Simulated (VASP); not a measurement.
# ThP (Fm-3m) in VASP: further runs

ThP is run at these levels: PBEsol; tasks: single point.

All numbers are computed with VASP 6.6.1; they aren't measurements. Logs are shortened: lines on timing, memory, paths and dates and some standing lists are left out, and cuts for length are marked.

### 1 The cell of the first run

The structure is cubic, space group Fm-3m (No. 225). Conventional cell: a = 5.824 Å, b = 5.824 Å, c = 5.824 Å, α = 90.00°, β = 90.00°, γ = 90.00°. Th (site symmetry m-3m) has 6 P at 2.91 Å within 3.8 Å. Within 3.8 Å of P (site symmetry m-3m) lie 6 Th at 2.91 Å.

### 2 Single point, PBEsol

INCAR

```
SYSTEM = ThP
ALGO = Normal
EDIFF = 1E-6
ENCUT = 500
GGA = PS
GGA_COMPAT = .FALSE.
ISIF = 2
ISMEAR = 1
LASPH = .TRUE.
LCHARG = .TRUE.
LELF = .TRUE.
LMAXMIX = 6
LREAL = .FALSE.
LVHAR = .TRUE.
LWAVE = .FALSE.
NBANDS = 16
NELM = 200
PREC = Accurate
SIGMA = 0.1
```

KPOINTS

```
k-points
0
G
  8 8 8
  0 0 0
```

POSCAR

```
ThP
1.0
    4.1181900000      0.0000000000      0.0000000000
    2.0590950000      3.5664571576      0.0000000000
    2.0590950000      1.1888190525      3.3624880546
Th P
1 1
Direct
    0.5000000000      0.5000000000      0.5000000000
    0.0000000000      0.0000000000      0.0000000000
```

Potentials or basis: VASP PAW PBE potentials, release 64 (Th, P).

Started as:

```
> cat potpaw_PBE.64/Th/POTCAR potpaw_PBE.64/P/POTCAR > POTCAR
> mpirun -np 1 vasp_std > vasp.out
```

OUTCAR:

```text
SYSTEM = ThP
   EDIFF = 1E-6
   ENCUT = 500
   GGA = PS
   ISIF = 2
   ISMEAR = 1
   LASPH = .TRUE.
   LREAL = .FALSE.
   NELM = 200
   PREC = Accurate

 ion  position               nearest neighbor table
   1  0.500  0.500  0.500-   2 2.91   2 2.91   2 2.91   2 2.91   2 2.91   2 2.91
   2  0.000  0.000  0.000-   1 2.91   1 2.91   1 2.91   1 2.91   1 2.91   1 2.91

  LATTYP: Found a face centered cubic cell.
 ALAT       =     5.8240001504

  Lattice vectors:

 A1 = (   4.1181900000,   0.0000000000,   0.0000000000)
 A2 = (   2.0590950000,   3.5664571576,   0.0000000000)
 A3 = (   2.0590950000,   1.1888190525,   3.3624880546)

Analysis of symmetry for initial positions (statically):
=====================================================================
 Subroutine PRICEL returns:
 Original cell was already a primitive cell.

 Routine SETGRP: Setting up the symmetry group for a
 face centered cubic supercell.

 Subroutine GETGRP returns: Found 48 space group operations
 (whereof 48 operations were pure point group operations)
 out of a pool of 48 trial point group operations.

The static configuration has the point symmetry O_h .

Analysis of symmetry for dynamics (positions and initial velocities):
=====================================================================
 Subroutine PRICEL returns:
 Original cell was already a primitive cell.

 Routine SETGRP: Setting up the symmetry group for a
 face centered cubic supercell.

 Subroutine GETGRP returns: Found 48 space group operations
 (whereof 48 operations were pure point group operations)
 out of a pool of 48 trial point group operations.

The dynamic configuration has the point symmetry O_h .

 Subroutine INISYM returns: Found 48 space group operations
 (whereof 48 operations are pure point group operations),
 and found     1 'primitive' translations

----------------------------------------------------------------------------------------

                                     Primitive cell

  volume of cell :      49.3860

  direct lattice vectors                    reciprocal lattice vectors
     4.118190000  0.000000000  0.000000000     0.242825125 -0.140195151 -0.099132942
     2.059095000  3.566457158  0.000000000     0.000000000  0.280390302 -0.099132942
     2.059095000  1.188819052  3.362488055     0.000000000  0.000000000  0.297398826

  length of vectors
     4.118190000  4.118190000  4.118190000     0.297398826  0.297398826  0.297398826

  position of ions in fractional coordinates (direct lattice)
     0.500000000  0.500000000  0.500000000
     0.000000000  0.000000000  0.000000000

  ion indices of the primitive-cell ions
   primitive index   ion index
                 1           1
                 2           2

----------------------------------------------------------------------------------------

 KPOINTS: k-points

Automatic generation of k-mesh.
 Grid dimensions read from file:
 generate k-points for:    8    8    8

 Generating k-lattice:

  Cartesian coordinates                     Fractional coordinates (reciprocal lattice)
     0.030353141 -0.017524394 -0.012391618     0.125000000  0.000000000  0.000000000
     0.000000000  0.035048788 -0.012391618     0.000000000  0.125000000  0.000000000
     0.000000000  0.000000000  0.037174853     0.000000000  0.000000000  0.125000000

  Length of vectors
     0.037174853  0.037174853  0.037174853

  Shift w.r.t. Gamma in fractional coordinates (k-lattice)
     0.000000000  0.000000000  0.000000000

 Subroutine IBZKPT returns following result:
 ===========================================

 Found     29 irreducible k-points:

 Following reciprocal coordinates:
            Coordinates               Weight
  0.000000  0.000000  0.000000      1.000000
  0.125000  0.000000  0.000000      8.000000
  0.250000  0.000000  0.000000      8.000000
  0.375000  0.000000  0.000000      8.000000
  0.500000  0.000000  0.000000      4.000000
  0.125000  0.125000  0.000000      6.000000
[... 16 lines left out ...]
  0.500000  0.250000  0.125000     48.000000
 -0.375000  0.250000  0.125000     24.000000
 [... further k-points ...]
   k-points           NKPTS =     29   k-points in BZ     NKDIM =     29   number of bands    NBANDS=     16
   number of dos      NEDOS =    301   number of ions     NIONS =      2
   total plane-waves  NPLWV =  27000
   dimension x,y,z NGX =    30 NGY =   30 NGZ =   30
   dimension x,y,z NGXF=    60 NGYF=   60 NGZF=   60
   ions per type =               1   1
   NGX,Y,Z   is equivalent  to a cutoff of  12.11, 12.11, 12.11 a.u.
   NGXF,Y,Z  is equivalent  to a cutoff of  24.22, 24.22, 24.22 a.u.
 SYSTEM =  ThP
   PREC   = accura    normal or accurate (medium, high low for compatibility)
   ISTART =      0    job   : 0-new  1-cont  2-samecut
   ICHARG =      2    charge: 1-file 2-atom 10-const
   ISPIN  =      1    spin polarized calculation?
   LNONCOLLINEAR =      F non collinear calculations
   LSORBIT =      F    spin-orbit coupling
   LASPH  =      T    aspherical Exc in radial PAW
   ENCUT  =  500.0 eV  36.75 Ry    6.06 a.u.   7.51  7.51  7.51*2*pi/ulx,y,z
   NELM   =    200;   NELMIN=  2; NELMDL= -5     # of ELM steps
   EDIFF  = 0.1E-05   stopping-criterion for ELM
   LREAL  =      F    real-space projection
   EDIFFG = 0.1E-04   stopping-criterion for IOM
   NSW    =      0    number of steps for IOM
   IBRION =     -1    ionic relax: 0-MD 1-quasi-New 2-CG
   NFREE  =      0    steps in history (QN), initial steepest desc. (CG)
   ISIF   =      2    stress and relaxation
   ISYM   =      2    0-nonsym 1-usesym 2-fastsym
   POTIM  = 0.5000    time-step for ionic-motion
   TEBEG  =    0.0;   TEEND  =   0.0 temperature during run
   PSTRESS=    0.0 pullay stress
   NELECT =      17.0000    total number of electrons
   NUPDOWN=      -1.0000    fix difference up-down
   EMIN   =  10.00;   EMAX   =-10.00  energy-range for DOS
   EFERMI =   0.00;   METHOD = LEGACY
   ISMEAR =     1;   SIGMA  =   0.10  broadening in eV -4-tet -1-fermi 0-gaus
   EFERMI_NEDOS =   21; number of points for ismear=-14 and -15
   IALGO  =     38    algorithm
   IMIX   =      4    mixing-type and parameters
     AMIX     =   0.40;   BMIX     =  1.00
     AMIX_MAG =   1.60;   BMIX_MAG =  1.00
  volume/ion in A,a.u.               =      24.69       166.64
  Fermi-wavevector in a.u.,A,eV,Ry     =   1.147334  2.168146 17.910365  1.316375
  Thomas-Fermi vector in A             =   2.284014
   LORBIT       =      0    0 simple, 1 ext, 2 COOP (PROOUT), +10 PAW based schemes
   GGA     = PS    functional components
   LHFCALC =     F    Hartree Fock is set to
   AEXX    =    0.0000 exact exchange contribution
   IVDW    =     0    specifies the selected vdW correction
   LEPSILON=     F    determine dielectric tensor
   LRPA    =     F    only Hartree local field effects (RPA)
 non-spin polarized calculation
 Methfessel and Paxton  Order N= 1 SIGMA  =   0.10
  energy-cutoff  :      500.00
  volume of cell :       49.39
 maximum number of plane-waves:      1283
   NGX = 15   NGY = 15   NGZ = 15

 number of electron      16.9999999 magnetization

 Free energy of the ion-electron system (eV)
  ---------------------------------------------------
  ext. energy  EPLUGINS =         0.00000000
  ---------------------------------------------------
  free energy    TOTEN  =       -16.99609016 eV

  energy without entropy =      -16.99614962  energy(sigma->0) =      -16.99610998

 E-fermi :   7.4853     XC(G=0): -10.7794

 val. band max:        7.4293816350   @ k =   0.3750   0.1250   0.0000
 cond. band min:       7.5284779937   @ k =   0.1250   0.0000   0.0000
 fundamental gap:      0.0990963587
 Fermi energy:         7.4852563540

 k-point     1 :       0.0000    0.0000    0.0000
  band No.  band energies     occupation
      1     -32.0574      2.00000
      2      -9.7354      2.00000
      3      -9.7354      2.00000
      4      -9.7354      2.00000
      5      -3.5399      2.00000
      6       5.8773      2.00000
[... 8 lines left out ...]
     15      10.4016      0.00000
     16      10.4314      0.00000

 k-point     2 :       0.1250    0.0000    0.0000
  band No.  band energies     occupation
      1     -32.0511      2.00000
      2      -9.9206      2.00000
      3      -9.7477      2.00000
      4      -9.7477      2.00000
      5      -3.2161      2.00000
      6       5.1496      2.00000
[... 8 lines left out ...]
     15      10.4373      0.00000
     16      10.4927      0.00000

 k-point     3 :       0.2500    0.0000    0.0000
  band No.  band energies     occupation
      1     -32.0359      2.00000
      2     -10.3166      2.00000
      3      -9.7772      2.00000
      4      -9.7772      2.00000
      5      -2.4429      2.00000
      6       3.8668      2.00000
[... 8 lines left out ...]
     15      10.4516      0.00000
     16      10.6895      0.00000

 k-point     4 :       0.3750    0.0000    0.0000
  band No.  band energies     occupation
      1     -32.0206      2.00000
      2     -10.6606      2.00000
      3      -9.8063      2.00000
      4      -9.8063      2.00000
      5      -1.6154      2.00000
      6       2.7672      2.00000
[... 8 lines left out ...]
     15      10.4659      0.00000
     16      11.0358      0.00000
[... 324 lines left out ...]
 k-point    22 :       0.3750    0.2500    0.1250
  band No.  band energies     occupation
      1     -32.0247      2.00000
      2     -10.3734      2.00000
      3      -9.9574      2.00000
      4      -9.8283      2.00000
      5      -2.2776      2.00000
      6       3.4495      2.00000
[... 8 lines left out ...]
     15      10.3816      0.00000
     16      10.8854      0.00000

 k-point    23 :       0.5000    0.2500    0.1250
  band No.  band energies     occupation
      1     -32.0124      2.00000
      2     -10.5438      2.00000
      3     -10.0450      2.00000
      4      -9.8769      2.00000
      5      -1.9578      2.00000
      6       3.2436      2.00000
[... 8 lines left out ...]
     15      10.3325      0.00000
     16      11.1669      0.00000

 k-point    24 :      -0.3750    0.2500    0.1250
  band No.  band energies     occupation
      1     -32.0074      2.00000
      2     -10.6148      2.00000
      3     -10.0665      2.00000
      4      -9.9078      2.00000
      5      -1.8338      2.00000
      6       3.1447      2.00000
[... 8 lines left out ...]
     15      10.3175      0.00000
     16      11.3120      0.00000

 [... further k-points ...]

------------------------ aborting loop because EDIFF is reached ----------------------------------------

  FORCE on cell =-STRESS in cart. coord.  units (eV):
  Direction    XX          YY          ZZ          XY          YZ          ZX
  --------------------------------------------------------------------------------------
  -------------------------------------------------------------------------------------
  Total       -0.3750313     -0.3750313     -0.3750313      0.0000000      0.0000000      0.0000000
  in kB      -12.1667309    -12.1667309    -12.1667309      0.0000000      0.0000000      0.0000000
  external PRESSURE =     -12.1667309 kB  Pullay stress =       0.0000000 kB

 VOLUME and BASIS-vectors are now :
 -----------------------------------------------------------------------------
  energy-cutoff  :      500.00
  volume of cell :       49.39
      direct lattice vectors                 reciprocal lattice vectors
     4.118190000  0.000000000  0.000000000     0.242825125 -0.140195151 -0.099132942
     2.059095000  3.566457158  0.000000000     0.000000000  0.280390302 -0.099132942
     2.059095000  1.188819052  3.362488055     0.000000000  0.000000000  0.297398826

 POSITION                                       TOTAL-FORCE (eV/Angst)
 -----------------------------------------------------------------------------------
      4.11819      2.37764      1.68124         0.000000     -0.000000      0.000000
      0.00000      0.00000      0.00000        -0.000000      0.000000      0.000000
 -----------------------------------------------------------------------------------
    total drift:                                0.000000      0.000000     -0.000000

  FREE ENERGIE OF THE ION-ELECTRON SYSTEM (eV)
  ---------------------------------------------------
  free  energy   TOTEN  =       -16.9960901638 eV

  energy  without entropy=      -16.9961496194  energy(sigma->0) =      -16.99610998
```

Wall time 41 s (1 thread of Intel Xeon 8259CL, shared host); peak memory 0.19 GiB.

Results:

```yaml
Free_energy: -16.9961 eV
Pressure: -1.2 GPa
Band_gap_on_the_k_mesh: zero (an odd number of electrons rules out a gap without spin polarisation)
```

Caveat: the PAW data sets were made with another functional, which shifts forces and pressure a little; spin-orbit coupling is left out, which moves the levels of the heavy elements.

### 3 Single point, PBEsol

INCAR

```
PREC     = Accurate       # precision mode
ENCUT    = 500            # plane-wave cutoff, eV
EDIFF    = 1E-6           # SCF threshold, eV
ISMEAR   = 1              # smearing method
SIGMA    = 0.1            # smearing width, eV
LREAL    = F              # projectors in reciprocal space
LASPH    = T              # aspherical terms in the spheres
NELM     = 200            # most SCF steps
ALGO     = Normal         # electronic algorithm
ISIF     = 2              # what is computed and relaxed
LWAVE    = F              # write WAVECAR
LCHARG   = F              # write CHGCAR
GGA      = PS             # functional
NBANDS   = 16             # bands
GGA_COMPAT= F            
LMAXMIX  = 6              # l up to which the mixer works
```

KPOINTS

```
Automatic mesh
0
Gamma
  8 8 8
```

POSCAR is that of step 2.

Potentials or basis: VASP PAW PBE potentials, release 64 (Th, P).

Started as:

```
> cat potpaw_PBE.64/Th/POTCAR potpaw_PBE.64/P/POTCAR > POTCAR
> mpirun -np 1 vasp_std > vasp.out
```

OUTCAR:

```text
PREC = Accurate
   ENCUT = 500
   EDIFF = 1E-6
   ISMEAR = 1
   LREAL = F
   LASPH = T
   NELM = 200
   ISIF = 2
   GGA = PS

 ion  position               nearest neighbor table
   1  0.500  0.500  0.500-   2 2.91   2 2.91   2 2.91   2 2.91   2 2.91   2 2.91
   2  0.000  0.000  0.000-   1 2.91   1 2.91   1 2.91   1 2.91   1 2.91   1 2.91

  LATTYP: Found a face centered cubic cell.
 ALAT       =     5.8240001504

  Lattice vectors:

 A1 = (   4.1181900000,   0.0000000000,   0.0000000000)
 A2 = (   2.0590950000,   3.5664571576,   0.0000000000)
 A3 = (   2.0590950000,   1.1888190525,   3.3624880546)

Analysis of symmetry for initial positions (statically):
=====================================================================
 Subroutine PRICEL returns:
 Original cell was already a primitive cell.

 Routine SETGRP: Setting up the symmetry group for a
 face centered cubic supercell.

 Subroutine GETGRP returns: Found 48 space group operations
 (whereof 48 operations were pure point group operations)
 out of a pool of 48 trial point group operations.

The static configuration has the point symmetry O_h .

Analysis of symmetry for dynamics (positions and initial velocities):
=====================================================================
 Subroutine PRICEL returns:
 Original cell was already a primitive cell.

 Routine SETGRP: Setting up the symmetry group for a
 face centered cubic supercell.

 Subroutine GETGRP returns: Found 48 space group operations
 (whereof 48 operations were pure point group operations)
 out of a pool of 48 trial point group operations.

The dynamic configuration has the point symmetry O_h .

 Subroutine INISYM returns: Found 48 space group operations
 (whereof 48 operations are pure point group operations),
 and found     1 'primitive' translations

----------------------------------------------------------------------------------------

[... 111 lines left out ...]
     AMIX     =   0.40;   BMIX     =  1.00
     AMIX_MAG =   1.60;   BMIX_MAG =  1.00
  volume/ion in A,a.u.               =      24.69       166.64
  Fermi-wavevector in a.u.,A,eV,Ry     =   1.147334  2.168146 17.910365  1.316375
  Thomas-Fermi vector in A             =   2.284014
   LORBIT       =      0    0 simple, 1 ext, 2 COOP (PROOUT), +10 PAW based schemes
   GGA     = PS    functional components
   LHFCALC =     F    Hartree Fock is set to
   AEXX    =    0.0000 exact exchange contribution
   IVDW    =     0    specifies the selected vdW correction
   LEPSILON=     F    determine dielectric tensor
   LRPA    =     F    only Hartree local field effects (RPA)
 non-spin polarized calculation
 Methfessel and Paxton  Order N= 1 SIGMA  =   0.10
  energy-cutoff  :      500.00
  volume of cell :       49.39
 maximum number of plane-waves:      1283
   NGX = 15   NGY = 15   NGZ = 15

 number of electron      16.9999999 magnetization

 Free energy of the ion-electron system (eV)
  ---------------------------------------------------
  ext. energy  EPLUGINS =         0.00000000
  ---------------------------------------------------
  free energy    TOTEN  =       -16.99609016 eV

  energy without entropy =      -16.99614962  energy(sigma->0) =      -16.99610998

 E-fermi :   7.4853     XC(G=0): -10.7794

 val. band max:        7.4293816350   @ k =   0.3750   0.1250   0.0000
 cond. band min:       7.5284779937   @ k =   0.1250   0.0000   0.0000
 fundamental gap:      0.0990963587
 Fermi energy:         7.4852563540

 k-point     1 :       0.0000    0.0000    0.0000
  band No.  band energies     occupation
      1     -32.0574      2.00000
      2      -9.7354      2.00000
      3      -9.7354      2.00000
      4      -9.7354      2.00000
      5      -3.5399      2.00000
      6       5.8773      2.00000
[... 433 lines left out ...]
      3     -10.0665      2.00000
      4      -9.9078      2.00000
      5      -1.8338      2.00000
      6       3.1447      2.00000
[... 8 lines left out ...]
     15      10.3175      0.00000
     16      11.3120      0.00000

 [... further k-points ...]

------------------------ aborting loop because EDIFF is reached ----------------------------------------

  FORCE on cell =-STRESS in cart. coord.  units (eV):
  Direction    XX          YY          ZZ          XY          YZ          ZX
  --------------------------------------------------------------------------------------
  -------------------------------------------------------------------------------------
  Total       -0.3750313     -0.3750313     -0.3750313      0.0000000      0.0000000      0.0000000
  in kB      -12.1667309    -12.1667309    -12.1667309      0.0000000      0.0000000      0.0000000
  external PRESSURE =     -12.1667309 kB  Pullay stress =       0.0000000 kB

 VOLUME and BASIS-vectors are now :
 -----------------------------------------------------------------------------
  energy-cutoff  :      500.00
  volume of cell :       49.39
      direct lattice vectors                 reciprocal lattice vectors
     4.118190000  0.000000000  0.000000000     0.242825125 -0.140195151 -0.099132942
     2.059095000  3.566457158  0.000000000     0.000000000  0.280390302 -0.099132942
     2.059095000  1.188819052  3.362488055     0.000000000  0.000000000  0.297398826

 POSITION                                       TOTAL-FORCE (eV/Angst)
 -----------------------------------------------------------------------------------
      4.11819      2.37764      1.68124         0.000000     -0.000000      0.000000
      0.00000      0.00000      0.00000        -0.000000      0.000000      0.000000
 -----------------------------------------------------------------------------------
    total drift:                                0.000000      0.000000     -0.000000

  FREE ENERGIE OF THE ION-ELECTRON SYSTEM (eV)
  ---------------------------------------------------
  free  energy   TOTEN  =       -16.9960901638 eV

  energy  without entropy=      -16.9961496194  energy(sigma->0) =      -16.99610998
```

It took 38 s on 1 thread of Intel Xeon 8259CL, shared host; peak memory 0.19 GiB.

Results:

```yaml
Free_energy: -16.9961 eV
Pressure: -1.2 GPa
Band_gap_on_the_k_mesh: zero (an odd number of electrons rules out a gap without spin polarisation)
```

Levels at points of the mesh, in eV from the Fermi level:
| k point | band 6 | band 7 | band 8 | band 9 | band 10 | band 11 |
| --- | --- | --- | --- | --- | --- | --- |
| (0.00, 0.00, 0.00) | -1.61 | -1.61 | -1.61 | 0.14 | 0.14 | 0.14 |
| (0.50, 0.00, 0.00) | -5.19 | -3.43 | -3.43 | 1.09 | 1.70 | 1.70 |
| (0.50, 0.50, 0.00) | -2.08 | -1.80 | -1.50 | -1.50 | 2.11 | 2.18 |

Caveat: the PAW data sets were made with another functional, which shifts forces and pressure a little; spin-orbit coupling is left out, which moves the levels of the heavy elements.

The gap in the log of VASP goes by the Fermi energy; the results here count the filled bands.